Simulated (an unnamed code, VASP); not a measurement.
# PbSeS: VASP beside the unnamed code

One calculation is typed for both programs; each brings its own data sets and cutoff. How far apart do they land? The cell is invented: As first built, before any earlier steps moved the atoms: it takes the HfSeS structure with some of its atoms replaced by other elements, volume scaled by an estimate. It may not be a known or stable phase. The cell comes out of the VASP series on this material, whose earlier steps may have relaxed, scaled or displaced it; both programs get it as it stands.

Main program and level: unnamed code; plane waves, with VASP 6.6.1 beside it; band structure at LDA, band structure at r2SCAN and band structure at r2SCAN, spin-orbit coupling.

## Step 1: The structure

Symmetry: P3m1, No. 156, trigonal system. Conventional cell: a = 3.951 Å, b = 3.951 Å, c = 6.761 Å, α = 90.00°, β = 90.00°, γ = 120.00°. Pb has 3 S at 2.74 Å and 3 Se at 2.83 Å nearest. Se has 3 Pb at 2.83 Å nearest. Nearest to S lie 3 Pb at 2.74 Å. As first built, before any earlier steps moved the atoms: sites of the HfSeS structure (space group 156) filled with other elements, volume scaled by an estimate. Farther neighbours and most contacts between anions are not listed.

## Step 2: unnamed code: band structure, LDA

The unnamed code runs on its default PAW (the set named soft_2) files.

Levels along a path test the potential and the projectors away from the mesh points.

File input.yaml:

```yaml
crystal:
  lattice:
    - [3.9512913364, 0.0, 0.0]
    - [-1.9756456682, 3.4219191472, 0.0]
    - [0.0, 0.0, 6.7611974004]
  atoms:
    - { symbol: Pb, position: [0.0, 0.0, 0.9923275884] }
    - { symbol: Se, position: [0.33333333, 0.66666667, 0.2402559236] }
    - { symbol: S, position: [0.66666667, 0.33333333, 0.767416488] }
hamiltonian:
  xc: lda
  pseudopotentials: { kind: paw }
kpoints:
  mp_grid: { grid: [4, 4, 2] }
  band_path:
    path:
      - [0.0, 0.0, 0.0]
      - [0.13333, 0.0, 0.0]
      - [0.3, 0.0, 0.0]
      - [0.46667, 0.0, 0.0]
      - [0.46667, 0.06667, 0.0]
      - [0.41111, 0.17778, 0.0]
      - [0.35556, 0.28889, 0.0]
      - [0.28889, 0.28889, 0.0]
      - [0.17778, 0.17778, 0.0]
      - [0.06667, 0.06667, 0.0]
      - [0.0, 0.0, 0.03333]
      - [0.0, 0.0, 0.2]
      - [0.0, 0.0, 0.36667]
      - [0.0, 0.0, 0.5]
      - [0.16667, 0.0, 0.5]
      - [0.3, 0.0, 0.5]
      - [0.46667, 0.0, 0.5]
      - [0.46667, 0.06667, 0.5]
      - [0.41111, 0.17778, 0.5]
      - [0.35556, 0.28889, 0.5]
      - [0.28889, 0.28889, 0.5]
      - [0.17778, 0.17778, 0.5]
      - [0.06667, 0.06667, 0.5]
      - [0.5, 0.0, 0.46667]
      - [0.5, 0.0, 0.4]
      - [0.5, 0.0, 0.3]
      - [0.5, 0.0, 0.13333]
      - [0.33333, 0.33333, 0.0]
      - [0.33333, 0.33333, 0.16667]
      - [0.33333, 0.33333, 0.33333]
      - [0.33333, 0.33333, 0.5]
    npoints: 1
scf:
  occupations: { method: gaussian, width: 0.02 }
  n_extra_bands: 7
output:
  forces: true
  stress: true
  eigenvalues: true
```

Run with:

```bash
dft run input.yaml --threads 2 --pin off --max-ram 4608MiB --backend cpu --events-out ev --progress --plain --runs-dir out
```

Numbers of over 12 decimals in the logs are rounded to 6 here.

The program printed:

```text
scf.n_extra_bands = 7 over 18 filled bands (N_el = 36.0): the run solves 25 bands
Engine: dft, aarch64-unknown-linux-gnu
Pseudopotentials: kind: paw
Pseudopotential: Pb, paw, valence charge 14, recommended cutoff 420 eV (normal), Pb.paw
Pseudopotential: Se, paw, valence charge 16, recommended cutoff 420 eV (normal), Se.paw
Pseudopotential: S, paw, valence charge 6, recommended cutoff 420 eV (normal), S.paw
Functional definition: SPW92
  exchange = slater_x
  correlation = pw_c
Crystal: 3 atoms, lattice volume = 91.418 Å³
Basis set: ecut = 420 eV, 1811 PW (Γ)
Bands: 25, of which v1, the nominal top of the filled ones, is band 18 counted from 1 (17 counted from 0)
Symmetry: 6 space group operations
Space group: P3m1 (ITA 156), of the structure as read, at distance tolerance 4.5e-5 Å
k-points: 8 of 32 (time reversal used)
Non-local potential: Pb, projectors of the file, l = 0: 2, l = 1: 2, l = 2: 2, l = 3: 2
Non-local potential: Se, projectors of the file, l = 0: 2, l = 1: 2, l = 2: 3, l = 3: 1
Non-local potential: S, projectors of the file, l = 0: 2, l = 1: 2, l = 2: 2
PAW form: soft (Blöchl's): semilocal exchange-correlation on the pseudo side does not see the compensation charge
PAW frozen core: Pb, regenerated for the run's functional, and the local potential with it (the file was generated under x = pbe(κ = 0.804, μ = 0.219515), c = pbe(β = 0.066725))
PAW frozen core: Se, regenerated for the run's functional, and the local potential with it (the file was generated under x = pbe(κ = 0.804, μ = 0.219515), c = pbe(β = 0.066725))
PAW frozen core: S, regenerated for the run's functional, and the local potential with it (the file was generated under x = pbe(κ = 0.804, μ = 0.219515), c = pbe(β = 0.066725))
PAW one-centre angular grid: Pb, 590 points (default); XC on 64 Gauss nodes
PAW one-centre angular grid: Se, 590 points (default); XC on 64 Gauss nodes
PAW one-centre angular grid: S, 110 points (default); XC on 64 Gauss nodes
Initial density: superposition of atomic densities (neutral atoms: chi_scale 0, normalization atom), corrected by the library's trained network
Initial wavefunctions: pseudopotential atomic-orbital guess
Functional: x = slater, c = lda
SCF iter   1: F=—  HF=-17854.834424 eV  |F-HF|=—  |Δ(HF+E_count)|=         —  Δρ=6.58e-3  dr2=1.05e-1  ethr=1.77e-3  ⟨swp⟩=6.9  Hψ=1032  notcnv=0
preconditioner: auto → Resta (q_TF=auto, 2.336 Å⁻¹)  ε∞=2.8  [insulator: Δε(μ)=0.174 eV  Ē_g=14.905 eV  σ=0.020 eV  W_gap=1.00  n_scr=22 (ndim 8)  ℏωp=19.8 eV  f_vac=0.148  D(μ)=0.00/eV (n_scr^D=0)  ε∞_Penn≈2.8]
SCF iter   2: F=—  HF=-17854.817813 eV  |F-HF|=—  |Δ(HF+E_count)|=   1.66e-2  Δρ=3.58e-3  dr2=2.62e-2  ethr=2.92e-4  ⟨swp⟩=2.4  Hψ=301  notcnv=0  defer=22
preconditioner: auto → LDOS  [insulator: Δε(μ)=0.036 eV  Ē_g=14.930 eV  σ=0.020 eV  W_gap=0.79  n_scr=22 (ndim 8)  ℏωp=19.8 eV  f_vac=0.145  D(μ)=3.85/eV (n_scr^D=34)  ε∞_Penn≈2.8  β→1.0]
SCF iter   3: F=—  HF=-17854.813555 eV  |F-HF|=—  |Δ(HF+E_count)|=   4.26e-3  Δρ=8.61e-4  dr2=8.48e-4  ethr=7.29e-5  ⟨swp⟩=2.5  Hψ=281  notcnv=0  defer=22
SCF iter   4: F=—  HF=-17854.813444 eV  |F-HF|=—  |Δ(HF+E_count)|=   1.11e-4  Δρ=2.05e-4  dr2=4.55e-5  ethr=2.36e-6  ⟨swp⟩=2.2  Hψ=308  notcnv=0  defer=22
SCF iter   5: F=—  HF=-17854.813433 eV  |F-HF|=—  |Δ(HF+E_count)|=   1.11e-5  Δρ=6.80e-5  dr2=6.06e-6  ethr=1.26e-7  ⟨swp⟩=2.0  Hψ=322  notcnv=0  defer=22
SCF iter   6: F=—  HF=-17854.813431 eV  |F-HF|=—  |Δ(HF+E_count)|=   1.85e-6  Δρ=1.34e-5  dr2=2.90e-7  ethr=1.68e-8  ⟨swp⟩=2.1  Hψ=320  notcnv=0  defer=22
SCF iter   7: F=-17854.813431 eV  HF=-17854.813431 eV  |F-HF|=2.11e-8  |Δ(HF+E_count)|=   2.39e-8  Δρ=3.83e-6  dr2=2.50e-8  ethr=2.78e-10  ⟨swp⟩=9.5  Hψ=1026  notcnv=0
SCF 1 converged in 7 iterations: F = -17854.813431 eV  dr2 = 2.50e-8
  greatest PAW one-centre occupation: 1.000 electrons in one spin orbital (limit 2), on the Se atom at site 1 (counted from 0), in its partial waves of l = 2
NSCF: frozen V_eff on 31 k-points
SCF converged after 7 iterations
Free energy (F): -17854.813431 eV
Harris-Foulkes:  -17854.813431 eV  (|F-HF|=2.11e-8)
Internal energy: -17854.813398 eV  (E = F + TS)
E sigma→0 (E₀):  -17854.813414 eV
Entropy (-TS):   -0.000033 eV (-0.011 meV/atom)
Fermi energy:    4.927322 eV
--- Per-component energies (eV) ---
  E_band       = -533.189615
  E_kinetic    = 513.686122
  E_local      = -4802.794994  (includes V_loc(G=0)·N_el)
  E_nonlocal   = -203.318398
  E_hartree    = 2205.918672
  E_xc         = -414.691914
  E_vxc        = -314.559509  (∫ρ·V_xc dr)
  E_paw        = -12504.139158  (= ΣΔE_a)
  E_vpaw       = -138.044140  (= ΣTr[D̂ρ^β])
  E_aug_tail   = -0.000526  (compensation charges beyond the density's cutoff)
  E_ewald      = -2651.766049
  E_core_change = 2.292846  (= ΣΔE_core)
  E_smearing   = -0.000033  (= −TS)
  E_closure    = 0.000000  (closes the sum)
  Σ components = -17854.813431   (vs F -17854.813431, Δ=0.00e0)
--- Forces (eV/Å), atoms counted from 1 ---
  atom   1  Pb     0.00000000     0.00000000     0.09064807
  atom   2  Se    -0.00000000     0.00000000    -0.39332987
  atom   3  S     -0.00000000    -0.00000000     0.30266074
  max |Σ_I F_I| component: 2.11e-5 eV/Å
--- Stress (GPa, compression-positive) ---
       -3.334496      -0.000000       0.000000
        0.000000      -3.334496       0.000000
        0.000000       0.000000      -3.737179
  P = ⅓ Tr σ = -3.4687 GPa (-34.687 kbar)
--- Band table (eV; the first three rows and the last of 8) ---
  k-point 0: bands = [... 14 lower, 4.0569, 4.4067, 4.8457, 4.8457, 4.9789, 7.8285, 9.5663, 9.5663, ... 3 higher]
  k-point 1: bands = [... 14 lower, 4.0368, 4.0368, 4.8884, 4.8884, 5.9600, 7.7494, 9.4661, 9.4661, ... 3 higher]
  k-point 2: bands = [... 14 lower, 3.0555, 3.2783, 4.4798, 4.7765, 5.8894, 8.5542, 10.1160, 10.2106, ... 3 higher]
  k-point 7: bands = [... 14 lower, 1.8350, 2.6145, 4.1444, 4.4666, 5.9917, 9.3663, 9.9163, 10.6969, ... 3 higher]
```

Elapsed: 5.1 s, on 2 threads of Arm Neoverse N1, shared host; peak memory 0.32 GiB; 9.5 s of CPU time.

In the SCF lines HF is the Harris–Foulkes energy and dr2 the Hartree energy of the density residual, in eV; the loop may stop once dr2 is under the threshold and the program's other checks hold. Hψ counts applications of the Hamiltonian.

## Step 3: VASP: band structure, LDA

The same cell, functional (in two slightly different forms), mesh and smearing now go to VASP, with its own data sets and cutoff.

Lines of VASP's logs that name or quote its potential files are left out.

File INCAR:

```
SYSTEM = PbSeS
PREC = Accurate
ENCUT = 400
EDIFF = 1E-06
NELM = 100
ISMEAR = 0
SIGMA = 0.02
LREAL = .FALSE.
ALGO = Normal
GGA = CA
NBANDS = 26
LORBIT = 11
LWAVE = .FALSE.
LCHARG = .FALSE.
KPAR = 4
```

File POSCAR:

```
PbSeS
1.0
    3.9512913364      0.0000000000      0.0000000000
   -1.9756456682      3.4219191472      0.0000000000
    0.0000000000      0.0000000000      6.7611974004
Pb Se S
1 1 1
Direct
    0.0000000000      0.0000000000      0.9923275884
    0.3333333300      0.6666666700      0.2402559236
    0.6666666700      0.3333333300      0.7674164880
```

File KPOINTS:

```
Automatic mesh
0
Gamma
4 4 2
0 0 0
```

File KPOINTS_OPT:

```
Line mode
16
Line-mode
Reciprocal
  0.00000000   0.00000000   0.00000000 GAMMA
  0.50000000   0.00000000   0.00000000 M

  0.50000000   0.00000000   0.00000000 M
  0.33333333   0.33333333   0.00000000 K

  0.33333333   0.33333333   0.00000000 K
  0.00000000   0.00000000   0.00000000 GAMMA

  0.00000000   0.00000000   0.00000000 GAMMA
  0.00000000   0.00000000   0.50000000 A

  0.00000000   0.00000000   0.50000000 A
  0.50000000   0.00000000   0.50000000 L

  0.50000000   0.00000000   0.50000000 L
  0.33333333   0.33333333   0.50000000 H

  0.33333333   0.33333333   0.50000000 H
  0.00000000   0.00000000   0.50000000 A

  0.50000000   0.00000000   0.50000000 L
  0.50000000   0.00000000   0.00000000 M

  0.33333333   0.33333333   0.00000000 K
  0.33333333   0.33333333   0.50000000 H
```

Potentials, in the order of the species: Pb_d, Se and S (PBE family, release 64).

Run with:

```bash
mpirun -np 4 vasp_std
```

The program printed:

```text
[banner, memory and clock lines left out]
running    4 mpi-ranks, on    1 nodes
 distrk:  each k-point on    1 cores,    4 groups
 distr:  one band on    1 cores,    1 groups

 POSCAR found type information on POSCAR PbSeS
 POSCAR found :  3 types and       3 ions
|                                                                             |
|               ----> ADVICE to this user running VASP <----                  |
|                                                                             |
|     You enforced a specific xc type in the INCAR file but a different       |
|     [... a line on the potential file left out ...]
|     I HOPE YOU KNOW WHAT YOU ARE DOING!                                     |
|                                                                             |

 LDA part: xc-table for (Slater(with rela. corr.)+CA(PZ))
 , standard interpolation
 POSCAR, INCAR and KPOINTS ok, starting setup
 FFT: planning ... GRIDC
 FFT: planning ... GRID_SOFT
 FFT: planning ... GRID
 WAVECAR not read
 entering main loop
       N       E                     dE             d eps       ncg     rms          rms(c)
DAV:   1     0.202113651906E+03    0.20211E+03   -0.95909E+03   416   0.760E+02
DAV:   2     0.533899511020E+01   -0.19677E+03   -0.18433E+03   474   0.233E+02
DAV:   3    -0.126805116084E+02   -0.18020E+02   -0.17737E+02   528   0.804E+01
DAV:   4    -0.132502698260E+02   -0.56976E+00   -0.56909E+00   526   0.164E+01
DAV:   5    -0.132742158443E+02   -0.23946E-01   -0.23943E-01   592   0.323E+00    0.456E+00
DAV:   6    -0.128785696357E+02    0.39565E+00   -0.83970E-01   626   0.939E+00    0.304E+00
DAV:   7    -0.128553664749E+02    0.23203E-01   -0.16785E-01   552   0.225E+00    0.132E+00
DAV:   8    -0.128518481459E+02    0.35183E-02   -0.20296E-02   516   0.747E-01    0.340E-01
DAV:   9    -0.128515614849E+02    0.28666E-03   -0.16841E-03   512   0.249E-01    0.105E-01
DAV:  10    -0.128515366067E+02    0.24878E-04   -0.23496E-04   480   0.796E-02    0.523E-02
DAV:  11    -0.128515402402E+02   -0.36335E-05   -0.50099E-05   552   0.293E-02    0.260E-02
DAV:  12    -0.128515422597E+02   -0.20195E-05   -0.74791E-06   512   0.137E-02    0.704E-03
DAV:  13    -0.128515424467E+02   -0.18702E-06   -0.11690E-06   350   0.579E-03
   1 F= -.12851542E+02 E0= -.12851538E+02  d E =-.895294E-05
 Start KPOINTS_OPT (optional k-point list driver)
k-point batch [1-8\144]
       N       E                     dE             ncg
DAV:   1     0.357629808392E+03   -0.63990E+03      416
DAV:   2    -0.124097593134E+04   -0.15986E+04      456
DAV:   3    -0.140726026796E+04   -0.16628E+03      512
DAV:   4    -0.141322562581E+04   -0.59654E+01      518
DAV:   5    -0.141344224451E+04   -0.21662E+00      628
DAV:   6    -0.141344736167E+04   -0.51172E-02      550
DAV:   7    -0.141344744966E+04   -0.87995E-04      612
DAV:   8    -0.141344745420E+04   -0.45426E-05      434
DAV:   9    -0.141344745467E+04   -0.46198E-06      390
[...]
k-point batch [137-144\144]
       N       E                     dE             ncg
DAV:   1     0.192974649147E+03   -0.63473E+04      416
DAV:   2    -0.136448523443E+04   -0.15575E+04      466
DAV:   3    -0.150503882277E+04   -0.14055E+03      530
DAV:   4    -0.150932730739E+04   -0.42885E+01      480
DAV:   5    -0.150950460924E+04   -0.17730E+00      616
DAV:   6    -0.150951095589E+04   -0.63467E-02      552
DAV:   7    -0.150951112479E+04   -0.16890E-03      640
DAV:   8    -0.150951112587E+04   -0.10852E-05      408
DAV:   9    -0.150951112596E+04   -0.93060E-07      408
```

OUTCAR, selected parts (step 3):

```text
ion  position               nearest neighbor table
   1  0.000  0.000  0.992-   3 2.74   3 2.74   3 2.74   2 2.83   2 2.83   2 2.83
   2  0.333  0.667  0.240-   1 2.83   1 2.83   1 2.83
   3  0.667  0.333  0.767-   1 2.74   1 2.74   1 2.74

  LATTYP: Found a hexagonal cell.
 ALAT       =     3.9512913364
 C/A-ratio  =     1.7111361387

 Subroutine GETGRP returns: Found  6 space group operations
 (whereof  6 operations were pure point group operations)

The static configuration has the point symmetry C_3v.

 Found      8 irreducible k-points:

   k-points           NKPTS =      8   k-points in BZ     NKDIM =      8   number of bands    NBANDS=     26

   dimension x,y,z NGX =    28 NGY =   28 NGZ =   48
   dimension x,y,z NGXF=    56 NGYF=   56 NGZF=   96

   ENCUT  =  400.0 eV  29.40 Ry    5.42 a.u.   6.44  6.44 11.03*2*pi/ulx,y,z

   NELECT =      26.0000    total number of electrons

 k-points in reciprocal lattice and weights: Automatic mesh
   0.00000000  0.00000000  0.00000000       0.031
   0.25000000 -0.00000000  0.00000000       0.188
   0.50000000 -0.00000000  0.00000000       0.094
   0.25000000  0.25000000  0.00000000       0.188
   0.00000000  0.00000000  0.50000000       0.031
   0.25000000 -0.00000000  0.50000000       0.188
   0.50000000 -0.00000000  0.50000000       0.094
   0.25000000  0.25000000  0.50000000       0.188

 average (electrostatic) potential at core
       1 -94.3992       2 -54.8115       3 -88.3571

 E-fermi :   2.2190

 k-point     1 :       0.0000    0.0000    0.0000
  band No.  band energies     occupation
    ...
      9       1.3370      2.00000
     10       1.3370      2.00000
     11       1.6888      2.00000
     12       2.1311      2.00000
     13       2.1311      2.00000
     14       2.2827      0.00001
     15       5.1152      0.00000
     16       6.8573      0.00000
     17       6.8573      0.00000
     18       9.4693      0.00000
    ...

 k-point     2 :       0.2500   -0.0000    0.0000
  band No.  band energies     occupation
    ...
      9      -0.6886      2.00000
     10       0.3334      2.00000
     11       0.5554      2.00000
     12       1.7616      2.00000
     13       2.0610      2.00000
     14       3.1916      0.00000
     15       5.8435      0.00000
     16       7.4105      0.00000
     17       7.5059      0.00000
     18       9.1067      0.00000
    ...

 k-point     3 :       0.5000   -0.0000    0.0000
  band No.  band energies     occupation
    ...
      9      -1.6498      2.00000
     10      -0.1261      2.00000
     11      -0.0117      2.00000
     12       1.3494      2.00000
     13       1.9268      2.00000
     14       2.5839      0.00000
     15       5.9116      0.00000
     16       7.6212      0.00000
     17       8.0852      0.00000
     18       8.3556      0.00000
    ...

  Total       -1.8277633     -1.8277638     -2.0633701      0.0000000      0.0000000      0.0000000
  in kB      -32.0330370    -32.0330459    -36.1622385      0.0000000      0.0000000      0.0000000
  external PRESSURE =     -33.4094405 kB  Pullay stress =       0.0000000 kB

  energy-cutoff  :      400.00
  volume of cell :       91.42
      direct lattice vectors                 reciprocal lattice vectors
     3.951291336  0.000000000  0.000000000     0.253081819  0.146116836  0.000000000
    -1.975645668  3.421919147  0.000000000     0.000000000  0.292233673  0.000000000
     0.000000000  0.000000000  6.761197400     0.000000000  0.000000000  0.147902796

 POSITION                                       TOTAL-FORCE (eV/Angst)
 -----------------------------------------------------------------------------------
      0.00000      0.00000      6.70932         0.000000     -0.000000      0.079656
     -0.00000      2.28128      1.62442         0.000000      0.000000     -0.361270
      1.97565      1.14064      5.18865        -0.000000      0.000000      0.281613
 -----------------------------------------------------------------------------------
    total drift:                               -0.000003      0.000003      0.000316

  FREE ENERGIE OF THE ION-ELECTRON SYSTEM (eV)
  ---------------------------------------------------
  free  energy   TOTEN  =       -12.8515424467 eV

  energy  without entropy=      -12.8515334938  energy(sigma->0) =      -12.85153797

 total charge
# of ion       s       p       d       tot
------------------------------------------
    1        1.205   0.772   9.891  11.869
    2        1.494   2.246   0.019   3.759
    3        1.362   2.234   0.000   3.596
--------------------------------------------------
tot          4.061   5.252   9.910  19.223

[... 3 further parts left out ...]
```

At this level the cell is under a tension of 3.3 GPa, so at these settings it is away from equilibrium.

## Step 4: Side by side

Known differences besides the PAW data sets themselves: the two LDA forms differ slightly; the data sets hold 36 valence electrons in the unnamed code (default PAW (the set named soft_2) files) and 26 in VASP; the cutoff is 420 eV in the unnamed code and 400 eV in VASP; the unnamed code makes its cores anew for this functional, VASP keeps those of its PBE data sets. Total energies have different zeros and are not compared.

The two programs side by side:

```
                     quantity  unnamed  VASP  difference
               pressure (GPa)   -3.47  -3.34       -0.13
gap over the path points (eV)   0.073  0.086      -0.012
```

Forces (eV/Å; atoms numbered as in POSCAR):

```
atom       unnamed x, y, z          VASP x, y, z
 Pb1   0.000, 0.000, 0.091   0.000, 0.000, 0.080
 Se2  0.000, 0.000, -0.393  0.000, 0.000, -0.361
  S3   0.000, 0.000, 0.303   0.000, 0.000, 0.282
```

Levels at points of the path, from each program's valence-band top (eV; 4 filled, then empty):

```
k (reciprocal lattice)                                 unnamed                                    VASP
     0.000 0.000 0.000  -0.83 -0.48 -0.04 -0.04 0.09 2.94 4.68  -0.84 -0.48 -0.04 -0.04 0.11 2.94 4.68
     0.133 0.000 0.000  -1.13 -0.95 -0.39 -0.05 0.94 3.59 4.33  -1.14 -0.95 -0.39 -0.05 0.96 3.59 4.34
     0.300 0.000 0.000  -2.09 -1.80 -0.46 -0.15 0.81 3.74 5.40  -2.10 -1.81 -0.46 -0.15 0.82 3.74 5.41
     0.467 0.000 0.000  -2.29 -2.16 -0.80 -0.24 0.41 3.74 5.44  -2.30 -2.17 -0.80 -0.24 0.42 3.74 5.45
     0.467 0.067 0.000  -2.32 -2.26 -0.82 -0.40 0.50 3.95 5.39  -2.33 -2.28 -0.82 -0.40 0.51 3.95 5.40
     0.411 0.178 0.000  -2.77 -2.35 -0.94 -0.80 0.74 4.87 5.42  -2.78 -2.36 -0.95 -0.80 0.76 4.87 5.43
     0.356 0.289 0.000  -3.04 -2.70 -1.09 -0.89 0.76 5.54 5.61  -3.06 -2.71 -1.10 -0.89 0.77 5.54 5.63
     0.289 0.289 0.000  -3.08 -2.49 -1.20 -0.75 0.79 5.47 5.55  -3.09 -2.50 -1.21 -0.76 0.81 5.47 5.56
     0.178 0.178 0.000  -2.74 -1.41 -0.96 -0.27 1.10 4.58 4.87  -2.75 -1.41 -0.97 -0.27 1.12 4.59 4.88
     0.067 0.067 0.000  -1.21 -0.67 -0.34 -0.12 0.85 3.58 4.23  -1.22 -0.67 -0.35 -0.12 0.86 3.58 4.24
```

The forces differ by 13 meV/Å r.m.s., which is 8.6 % of the r.m.s. force of 0.15 eV/Å (both taken over all components). Among the levels compared (up to four filled and three empty ones at each point), filled levels agree within 16 meV and empty ones within 20 meV.

(Continued in part 2 of 3.)

[Lines on the potential files, build, host, timing and source positions are cut from VASP's logs without a mark.]

[Logs are printed without paths, hosts, clocks, repeated set-up lines and the standing remarks that a program may print on its own settings, such as how far it seeks lower states.]

[Hosts, paths, dates, database ids (printed as entryN), source tags and the programs' standing remarks are cut or masked in the printed files.]
